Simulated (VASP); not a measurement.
# MnAs with PBE + D3(BJ) + U: from relaxation to properties, part 4 of 7

What structure and properties does PBE + D3(BJ) + U give MnAs, and how near are they to the measured ones? The start is a cell from a database of measured crystal structures.

VASP 6.6.1; PBE with D3(BJ), DFT+U (Mn d 3 eV), spin-polarised from a ferromagnetic start; plane waves and PAW (Mn_pv, As).

Still holding for the runs below: The magnetic state follows from one typed start and may not be the lowest. The k-mesh is coarse for a metal. A U on the itinerant d states of such a compound is hard to justify; it moves the bands at the Fermi level and favours large moments.

So far, moment of the cell, from the last line of the log (μB): step 2 (relaxing cell and atoms (PBE + D3(BJ) + U)) 7.99; step 3 (second relaxation) 7.99. The relaxed cell has a = 3.762, c = 5.971 Å (conventional setting).

The database entry behind the starting cell differs from later determinations by our own check (0.1 to 0.3 % short, probably kX units), so it need not match the best structure at ambient conditions.

## Step 5: Band structure (PBE + D3(BJ) + U)

Levels along the symmetry lines show where the bands peak and cross; KPOINTS_OPT computes them in the converged potential.

Input file INCAR:

```
SYSTEM = MnAs
PREC = Accurate
ENCUT = 400
EDIFF = 1E-06
NELM = 100
ISMEAR = 0
SIGMA = 0.05
LREAL = .FALSE.
ALGO = Normal
GGA = PE
IVDW = 12
NBANDS = 34
ISPIN = 2
MAGMOM = 4.131 4.131 -0.197 -0.197
LDAU = .TRUE.
LDAUTYPE = 2
LDAUL = 2 -1
LDAUU = 3 0
LDAUJ = 0 0
LDAUPRINT = 1
LASPH = .TRUE.
LMAXMIX = 4
LORBIT = 11
LWAVE = .FALSE.
LCHARG = .FALSE.
KPAR = 4
```

Input file POSCAR:

```
MnAs
1.0
    3.7619062128      0.0000000000      0.0000000000
   -1.8809531064      3.2579063469      0.0000000000
    0.0000000000      0.0000000000      5.9710216440
Mn As
2 2
Direct
    0.0000000000      0.0000000000      0.0000000000
    0.0000000000      0.0000000000      0.5000000000
    0.3333333333      0.6666666667      0.2500000000
    0.6666666667      0.3333333333      0.7500000000
```

Input file KPOINTS:

```
Automatic mesh
0
Gamma
6 6 4
0 0 0
```

Input file KPOINTS_OPT:

```
Line mode
16
Line-mode
Reciprocal
  0.00000000   0.00000000   0.00000000 GAMMA
  0.50000000   0.00000000   0.00000000 M

  0.50000000   0.00000000   0.00000000 M
  0.33333333   0.33333333   0.00000000 K

  0.33333333   0.33333333   0.00000000 K
  0.00000000   0.00000000   0.00000000 GAMMA

  0.00000000   0.00000000   0.00000000 GAMMA
  0.00000000   0.00000000   0.50000000 A

  0.00000000   0.00000000   0.50000000 A
  0.50000000   0.00000000   0.50000000 L

  0.50000000   0.00000000   0.50000000 L
  0.33333333   0.33333333   0.50000000 H

  0.33333333   0.33333333   0.50000000 H
  0.00000000   0.00000000   0.50000000 A

  0.50000000   0.00000000   0.50000000 L
  0.50000000   0.00000000   0.00000000 M

  0.33333333   0.33333333   0.00000000 K
  0.33333333   0.33333333   0.50000000 H
```

Potentials, in the order of the species: Mn_pv and As (PBE family, release 64).

Started as:

```console
$ mpirun -np 4 vasp_std
```

The log of the run:

```text
[... set-up lines as in an earlier step ...]
 entering main loop
       N       E                     dE             d eps       ncg     rms          rms(c)
DAV:   1     0.299536737829E+03    0.29954E+03   -0.16504E+04  3088   0.916E+02
DAV:   2    -0.846978107378E+01   -0.30801E+03   -0.29070E+03  2996   0.294E+02
DAV:   3    -0.255789695464E+02   -0.17109E+02   -0.16833E+02  3374   0.781E+01
DAV:   4    -0.258256567057E+02   -0.24669E+00   -0.24638E+00  3166   0.930E+00
DAV:   5    -0.258288248569E+02   -0.31682E-02   -0.31680E-02  3296   0.111E+00    0.152E+01
DAV:   6    -0.255812864273E+02    0.24754E+00   -0.15602E+01  3096   0.428E+01    0.195E+01
DAV:   7    -0.248143528327E+02    0.76693E+00   -0.36295E+00  3086   0.201E+01    0.736E+00
DAV:   8    -0.248800398325E+02   -0.65687E-01   -0.23283E-01  3180   0.347E+00    0.423E+00
DAV:   9    -0.248574418138E+02    0.22598E-01   -0.63030E-02  3042   0.195E+00    0.151E+00
DAV:  10    -0.248809441258E+02   -0.23502E-01   -0.22205E-02  3074   0.136E+00    0.277E-01
DAV:  11    -0.248817920302E+02   -0.84790E-03   -0.23135E-03  3148   0.308E-01    0.117E-01
DAV:  12    -0.248818956933E+02   -0.10366E-03   -0.21267E-04  3032   0.100E-01    0.613E-02
DAV:  13    -0.248819370525E+02   -0.41359E-04   -0.72857E-05  3060   0.526E-02    0.421E-02
DAV:  14    -0.248819498069E+02   -0.12754E-04   -0.12754E-05  3114   0.264E-02    0.224E-02
DAV:  15    -0.248819521012E+02   -0.22943E-05   -0.31969E-06  2768   0.143E-02    0.469E-03
DAV:  16    -0.248819516398E+02    0.46143E-06   -0.17660E-06  2326   0.667E-03
   1 F= -.26254900E+02 E0= -.26254278E+02  d E =-.124440E-02  mag=     7.9927
 Start KPOINTS_OPT (optional k-point list driver)
k-point batch [1-21\144]
       N       E                     dE             ncg
DAV:   1    -0.291759570044E+04   -0.16324E+05     3112
DAV:   2    -0.930475869438E+04   -0.63872E+04     2956
DAV:   3    -0.964674417044E+04   -0.34199E+03     3412
DAV:   4    -0.965182167901E+04   -0.50775E+01     3110
DAV:   5    -0.965190139219E+04   -0.79713E-01     3372
DAV:   6    -0.965190394104E+04   -0.25489E-02     3174
DAV:   7    -0.965190404141E+04   -0.10037E-03     3390
DAV:   8    -0.965190404571E+04   -0.42949E-05     2466
DAV:   9    -0.965190404590E+04   -0.18977E-06     1968
[...]
k-point batch [127-144\144]
       N       E                     dE             ncg
DAV:   1     0.431052070669E+03   -0.22521E+05     2696
DAV:   2    -0.497936653679E+04   -0.54104E+04     2636
DAV:   3    -0.526415428259E+04   -0.28479E+03     2910
DAV:   4    -0.526810406410E+04   -0.39498E+01     2594
DAV:   5    -0.526816523218E+04   -0.61168E-01     2810
DAV:   6    -0.526816702892E+04   -0.17967E-02     2654
DAV:   7    -0.526816709611E+04   -0.67191E-04     2762
DAV:   8    -0.526816709880E+04   -0.26883E-05     1950
DAV:   9    -0.526816709893E+04   -0.12695E-06     1558
```

It took 89 s on 4 MPI ranks of Intel Xeon Platinum 8259CL at 2.50GHz (Skylake/Cascade Lake), shared host; peak memory 1.1 GiB.

From OUTCAR (step 5):

```text
   k-points           NKPTS =     21   k-points in BZ     NKDIM =     21   number of bands    NBANDS=     34

   NELECT =      36.0000    total number of electrons

atom =   1  type =  1  l = 2

 onsite density matrix

spin component  1

  0.9044  0.0000  0.0000  0.0214 -0.0000
  0.0000  0.8861 -0.0000 -0.0000  0.0214
  0.0000 -0.0000  0.9206 -0.0000 -0.0000
  0.0214 -0.0000 -0.0000  0.8861  0.0000
 -0.0000  0.0214 -0.0000  0.0000  0.9044

spin component  2

  0.0763 -0.0000  0.0000 -0.0639  0.0000
 -0.0000  0.1190  0.0000 -0.0000 -0.0639
  0.0000  0.0000  0.0528  0.0000 -0.0000
 -0.0639 -0.0000  0.0000  0.1190 -0.0000
  0.0000 -0.0639 -0.0000 -0.0000  0.0763

 occupancies and eigenvectors

  o =  0.0302  v =  0.0000  0.0000  0.0000  0.0000  0.0000  0.0000 -0.5844 -0.0000  0.0000 -0.8115      0.0000  0.0000  0.0000  0.0000  0.0000  0.0000  0.0000  0.0000  0.0000  0.0000
  o =  0.0302  v =  0.0000  0.0000  0.0000  0.0000  0.0000  0.8115  0.0000  0.0000  0.5844  0.0000      0.0000  0.0000  0.0000  0.0000  0.0000  0.0000  0.0000  0.0000  0.0000  0.0000
  o =  0.0528  v =  0.0000  0.0000  0.0000  0.0000  0.0000 -0.0000  0.0000 -1.0000 -0.0000  0.0000      0.0000  0.0000  0.0000  0.0000  0.0000  0.0000  0.0000  0.0000  0.0000  0.0000
  o =  0.1650  v =  0.0000  0.0000  0.0000  0.0000  0.0000 -0.0000 -0.8115 -0.0000  0.0000  0.5844      0.0000  0.0000  0.0000  0.0000  0.0000  0.0000  0.0000  0.0000  0.0000  0.0000
  o =  0.1650  v =  0.0000  0.0000  0.0000  0.0000  0.0000 -0.5844  0.0000  0.0000  0.8115 -0.0000      0.0000  0.0000  0.0000  0.0000  0.0000  0.0000  0.0000  0.0000  0.0000  0.0000
  o =  0.8720  v =  0.0000  0.8345 -0.0000 -0.0000 -0.5510  0.0000  0.0000  0.0000  0.0000  0.0000      0.0000  0.0000  0.0000  0.0000  0.0000  0.0000  0.0000  0.0000  0.0000  0.0000
  o =  0.8720  v = -0.5510  0.0000  0.0000  0.8345 -0.0000  0.0000  0.0000  0.0000  0.0000  0.0000      0.0000  0.0000  0.0000  0.0000  0.0000  0.0000  0.0000  0.0000  0.0000  0.0000
  o =  0.9185  v =  0.0000  0.5510  0.0000  0.0000  0.8345  0.0000  0.0000  0.0000  0.0000  0.0000      0.0000  0.0000  0.0000  0.0000  0.0000  0.0000  0.0000  0.0000  0.0000  0.0000
  o =  0.9185  v = -0.8345 -0.0000 -0.0000 -0.5510  0.0000  0.0000  0.0000  0.0000  0.0000  0.0000      0.0000  0.0000  0.0000  0.0000  0.0000  0.0000  0.0000  0.0000  0.0000  0.0000
  o =  0.9206  v =  0.0000  0.0000 -1.0000  0.0000  0.0000  0.0000  0.0000  0.0000  0.0000  0.0000      0.0000  0.0000  0.0000  0.0000  0.0000  0.0000  0.0000  0.0000  0.0000  0.0000

atom =   2  type =  1  l = 2

 onsite density matrix

spin component  1

  0.9044 -0.0000  0.0000 -0.0214 -0.0000
 -0.0000  0.8861  0.0000 -0.0000 -0.0214
  0.0000  0.0000  0.9206  0.0000 -0.0000
 -0.0214 -0.0000  0.0000  0.8861 -0.0000
 -0.0000 -0.0214 -0.0000 -0.0000  0.9044

spin component  2

  0.0763  0.0000  0.0000  0.0639  0.0000
  0.0000  0.1190 -0.0000 -0.0000  0.0639
  0.0000 -0.0000  0.0528 -0.0000 -0.0000
  0.0639 -0.0000 -0.0000  0.1190  0.0000
  0.0000  0.0639 -0.0000  0.0000  0.0763

 occupancies and eigenvectors

  o =  0.0302  v =  0.0000  0.0000  0.0000  0.0000  0.0000 -0.0002 -0.5844  0.0000  0.0001  0.8115      0.0000  0.0000  0.0000  0.0000  0.0000  0.0000  0.0000  0.0000  0.0000  0.0000
  o =  0.0302  v =  0.0000  0.0000  0.0000  0.0000  0.0000 -0.8115  0.0001 -0.0000  0.5844 -0.0002      0.0000  0.0000  0.0000  0.0000  0.0000  0.0000  0.0000  0.0000  0.0000  0.0000
  o =  0.0528  v =  0.0000  0.0000  0.0000  0.0000  0.0000 -0.0000 -0.0000 -1.0000  0.0000  0.0000      0.0000  0.0000  0.0000  0.0000  0.0000  0.0000  0.0000  0.0000  0.0000  0.0000
  o =  0.1650  v =  0.0000  0.0000  0.0000  0.0000  0.0000 -0.0000  0.8115 -0.0000 -0.0000  0.5844      0.0000  0.0000  0.0000  0.0000  0.0000  0.0000  0.0000  0.0000  0.0000  0.0000
  o =  0.1650  v =  0.0000  0.0000  0.0000  0.0000  0.0000 -0.5844 -0.0000  0.0000 -0.8115 -0.0000      0.0000  0.0000  0.0000  0.0000  0.0000  0.0000  0.0000  0.0000  0.0000  0.0000
  o =  0.8720  v =  0.0000  0.8345  0.0000 -0.0000  0.5510  0.0000  0.0000  0.0000  0.0000  0.0000      0.0000  0.0000  0.0000  0.0000  0.0000  0.0000  0.0000  0.0000  0.0000  0.0000
  o =  0.8720  v =  0.5510  0.0000 -0.0000  0.8345  0.0000  0.0000  0.0000  0.0000  0.0000  0.0000      0.0000  0.0000  0.0000  0.0000  0.0000  0.0000  0.0000  0.0000  0.0000  0.0000
  o =  0.9185  v =  0.0000 -0.5510  0.0000 -0.0000  0.8345  0.0000  0.0000  0.0000  0.0000  0.0000      0.0000  0.0000  0.0000  0.0000  0.0000  0.0000  0.0000  0.0000  0.0000  0.0000
  o =  0.9185  v = -0.8345  0.0000 -0.0000  0.5510  0.0000  0.0000  0.0000  0.0000  0.0000  0.0000      0.0000  0.0000  0.0000  0.0000  0.0000  0.0000  0.0000  0.0000  0.0000  0.0000
  o =  0.9206  v =  0.0000 -0.0000 -1.0000 -0.0000  0.0000  0.0000  0.0000  0.0000  0.0000  0.0000      0.0000  0.0000  0.0000  0.0000  0.0000  0.0000  0.0000  0.0000  0.0000  0.0000

 E-fermi :   6.2656

 k-point     2 :       0.1667    0.0000    0.0000
  band No.  band energies     occupation
    ...
     17       2.3139      1.00000
     18       2.3986      1.00000
     19       3.4712      1.00000
     20       4.8944      1.00000
     21       6.1143      0.99999
     22       6.6828      0.00000
     23       7.5835      0.00000
     24       8.3800      0.00000
     25      11.0042      0.00000
     26      11.7948      0.00000
    ...

 k-point     3 :       0.3333   -0.0000    0.0000
  band No.  band energies     occupation
    ...
     18       2.3839      1.00000
     19       3.1276      1.00000
     20       3.3681      1.00000
     21       4.8294      1.00000
     22       4.9588      1.00000
     23       7.0463      0.00000
     24       8.4409      0.00000
     25      10.4705      0.00000
     26      11.0872      0.00000
     27      11.1624      0.00000
    ...

 Edisp (eV)   -1.37295

  Total      -0.00113    -0.00113    -0.00711     0.00000    -0.00000     0.00000
  in kB      -0.02467    -0.02467    -0.15566     0.00000    -0.00000     0.00000
  external pressure =       -0.07 kB  Pullay stress =        0.00 kB

 POSITION                                       TOTAL-FORCE (eV/Angst)
 -----------------------------------------------------------------------------------
      0.00000      0.00000      0.00000         0.000000      0.000000      0.000000
      0.00000      0.00000      2.98551         0.000000      0.000000      0.000000
     -0.00000      2.17194      1.49276         0.000000      0.000000      0.000000
      1.88095      1.08597      4.47827        -0.000000     -0.000000      0.000000
 -----------------------------------------------------------------------------------
    total drift:                               -0.000000      0.000000     -0.000000

  FREE ENERGIE OF THE ION-ELECTRON SYSTEM (eV)
  ---------------------------------------------------
  free  energy   TOTEN  =       -26.2549002994 eV

  energy  without entropy=      -26.2536558980  energy(sigma->0) =      -26.25427810

[... 11 parts as in an earlier step ...]

[... 11 further parts left out ...]
```

Spin-orbit coupling is off here; it would split degenerate levels.

Numbers from this step:

```yaml
bands: 34
pressure: -0.006833 GPa
```

Spin up. The electronic bands at the labelled points (eV, zero at the Fermi level; # counts the bands kept):

| point | #11 | #12 | #13 | #14 | #15 | #16 | #17 | #18 |
| --- | --- | --- | --- | --- | --- | --- | --- | --- |
| Γ | -2.77 | 0.58 | 0.58 | 1.12 | 2.03 | 2.03 | 3.60 | 3.95 |
| 0.47 of the way | -2.82 | -2.26 | -0.63 | -0.38 | 1.30 | 2.15 | 4.56 | 5.47 |
| M | -3.75 | -3.24 | -2.31 | -1.87 | -0.18 | 2.19 | 4.11 | 4.19 |
| 0.53 of the way | -3.45 | -3.44 | -2.43 | -1.32 | -0.36 | 0.29 | 2.77 | 5.76 |
| K | -3.78 | -2.93 | -1.25 | -1.25 | -1.00 | -1.00 | 1.91 | 8.09 |
| 0.47 of the way | -2.94 | -2.80 | -2.15 | 0.39 | 0.50 | 1.10 | 4.10 | 6.15 |
| Γ | -2.77 | 0.58 | 0.58 | 1.12 | 2.03 | 2.03 | 3.60 | 3.95 |
| 0.47 of the way | -2.79 | -0.15 | 0.84 | 0.84 | 1.91 | 1.91 | 3.91 | 4.84 |
| A | -2.11 | -2.11 | 1.46 | 1.46 | 1.46 | 1.46 | 4.79 | 4.79 |
| 0.53 of the way | -2.15 | -2.15 | -0.53 | -0.53 | 0.50 | 0.50 | 4.34 | 4.34 |
| L | -3.67 | -3.67 | -0.12 | -0.12 | 0.32 | 0.32 | 3.35 | 3.35 |
| 0.47 of the way | -3.65 | -3.65 | -1.70 | -1.70 | 1.29 | 1.29 | 4.00 | 4.00 |
| H | -3.39 | -3.39 | -2.85 | -2.85 | 1.77 | 1.77 | 4.79 | 4.79 |
| 0.47 of the way | -2.10 | -2.10 | -1.37 | -1.37 | 0.52 | 0.52 | 5.43 | 5.43 |
| A | -2.11 | -2.11 | 1.46 | 1.46 | 1.46 | 1.46 | 4.79 | 4.79 |
| jump to L | -3.67 | -3.67 | -0.12 | -0.12 | 0.32 | 0.32 | 3.35 | 3.35 |
| 0.47 of the way | -3.68 | -3.66 | -1.25 | -1.16 | 0.63 | 1.20 | 2.78 | 4.22 |
| M | -3.75 | -3.24 | -2.31 | -1.87 | -0.18 | 2.19 | 4.11 | 4.19 |
| jump to K | -3.78 | -2.93 | -1.25 | -1.25 | -1.00 | -1.00 | 1.91 | 8.09 |
| 0.47 of the way | -3.69 | -3.36 | -2.24 | -2.24 | 0.40 | 0.40 | 2.96 | 6.61 |
| H | -3.39 | -3.39 | -2.85 | -2.85 | 1.77 | 1.77 | 4.79 | 4.79 |

Of the projections kept (Mn, As), the largest for each band there; the rest of the weight can lie on other orbitals:

| point | #11 | #12 | #13 | #14 | #15 | #16 | #17 | #18 |
| --- | --- | --- | --- | --- | --- | --- | --- | --- |
| Γ | Mn 0.94 | As 0.85 | As 0.85 | As 0.92 | As 0.62 | As 0.62 | As 0.59 | As 0.57 |
| M | Mn 1.00 | As 0.74 | Mn 0.81 | As 0.78 | Mn 0.72 | As 0.63 | Mn 0.72 | As 0.51 |
| K | Mn 1.00 | As 0.66 | Mn 0.58 | Mn 0.58 | Mn 0.65 | Mn 0.65 | Mn 0.88 | As 0.63 |
| Γ | Mn 0.94 | As 0.85 | As 0.85 | As 0.92 | As 0.62 | As 0.62 | As 0.59 | As 0.57 |
| A | Mn 0.50 | Mn 0.50 | As 0.70 | As 0.70 | As 0.70 | As 0.70 | Mn 0.52 | Mn 0.52 |
| L | Mn 0.93 | Mn 0.93 | As 0.56 | As 0.56 | As 0.52 | As 0.52 | Mn 0.54 | Mn 0.54 |

Spin down. Electronic bands along the path, in eV, zero at the Fermi level; # counts the bands kept:

| point | #3 | #4 | #5 | #6 | #7 | #8 | #9 | #10 |
| --- | --- | --- | --- | --- | --- | --- | --- | --- |
| Γ | -2.11 | 0.17 | 0.42 | 0.42 | 0.86 | 1.09 | 1.09 | 1.11 |
| 0.47 of the way | -2.63 | -2.15 | -0.99 | -0.97 | 0.26 | 1.35 | 1.74 | 2.17 |
| M | -3.19 | -2.73 | -2.09 | -1.89 | -0.18 | 1.59 | 1.66 | 2.13 |
| 0.53 of the way | -3.26 | -3.06 | -2.63 | -2.47 | 0.89 | 1.68 | 1.77 | 2.04 |
| K | -3.88 | -2.82 | -2.74 | -2.74 | 1.39 | 1.88 | 1.88 | 1.88 |
| 0.47 of the way | -3.62 | -2.56 | -1.75 | -1.48 | 0.66 | 1.50 | 2.09 | 2.11 |
| Γ | -2.11 | 0.17 | 0.42 | 0.42 | 0.86 | 1.09 | 1.09 | 1.11 |
| 0.47 of the way | -1.95 | -0.82 | -0.40 | -0.40 | 0.93 | 1.24 | 1.24 | 1.91 |
| A | -1.35 | -1.35 | -1.35 | -1.35 | 1.64 | 1.64 | 1.64 | 1.64 |
| 0.53 of the way | -2.03 | -2.03 | -1.71 | -1.71 | 1.01 | 1.01 | 1.78 | 1.78 |
| L | -2.07 | -2.07 | -1.98 | -1.98 | 0.91 | 0.91 | 2.21 | 2.21 |
| 0.47 of the way | -3.03 | -3.03 | -1.83 | -1.83 | 1.19 | 1.19 | 2.05 | 2.05 |
| H | -4.30 | -4.30 | -1.81 | -1.81 | 1.53 | 1.53 | 1.87 | 1.87 |
| 0.47 of the way | -2.36 | -2.36 | -1.88 | -1.88 | 1.15 | 1.15 | 1.66 | 1.66 |
| A | -1.35 | -1.35 | -1.35 | -1.35 | 1.64 | 1.64 | 1.64 | 1.64 |
| jump to L | -2.07 | -2.07 | -1.98 | -1.98 | 0.91 | 0.91 | 2.21 | 2.21 |
| 0.47 of the way | -2.71 | -2.07 | -2.05 | -1.92 | 0.18 | 1.48 | 1.86 | 2.22 |
| M | -3.19 | -2.73 | -2.09 | -1.89 | -0.18 | 1.59 | 1.66 | 2.13 |
| jump to K | -3.88 | -2.82 | -2.74 | -2.74 | 1.39 | 1.88 | 1.88 | 1.88 |
| 0.47 of the way | -4.25 | -3.30 | -2.26 | -2.26 | 1.52 | 1.70 | 1.70 | 2.04 |
| H | -4.30 | -4.30 | -1.81 | -1.81 | 1.53 | 1.53 | 1.87 | 1.87 |

Of the projections kept (Mn, As), the largest for each band there; the rest of the weight can lie on other orbitals:

| point | #3 | #4 | #5 | #6 | #7 | #8 | #9 | #10 |
| --- | --- | --- | --- | --- | --- | --- | --- | --- |
| Γ | Mn 0.53 | Mn 0.97 | As 0.90 | As 0.90 | As 0.94 | Mn 0.97 | Mn 0.97 | Mn 0.96 |
| M | As 0.80 | As 0.52 | Mn 0.54 | As 0.83 | Mn 0.94 | Mn 0.96 | Mn 0.98 | Mn 0.98 |
| K | As 0.65 | As 0.73 | As 0.67 | As 0.67 | Mn 0.96 | Mn 0.95 | Mn 0.95 | Mn 0.93 |
| Γ | Mn 0.53 | Mn 0.97 | As 0.90 | As 0.90 | As 0.94 | Mn 0.97 | Mn 0.97 | Mn 0.96 |
| A | Mn 0.52 | Mn 0.52 | Mn 0.52 | Mn 0.52 | Mn 0.98 | Mn 0.98 | Mn 0.98 | Mn 0.98 |
| L | As 0.57 | As 0.57 | As 0.59 | As 0.59 | Mn 0.94 | Mn 0.94 | Mn 0.97 | Mn 0.97 |

There is no gap at this level.

(Continued in part 5 of 7.)

[Lines on the potential files, build, host, timing and source positions are cut from VASP's logs without a mark.]

[Logs are printed without paths, hosts, clocks, repeated set-up lines and the standing remarks that a program may print on its own settings, such as how far it seeks lower states.]

[Hosts, paths, dates, database ids (printed as entryN), source tags and the programs' standing remarks are cut or masked in the printed files.]

[A measured line is paired with the nearest computed mode of its activity, which favours agreement.]

[In band tables of VASP the shares of atoms and orbitals are scaled to a sum of 1 inside the atoms' spheres.]
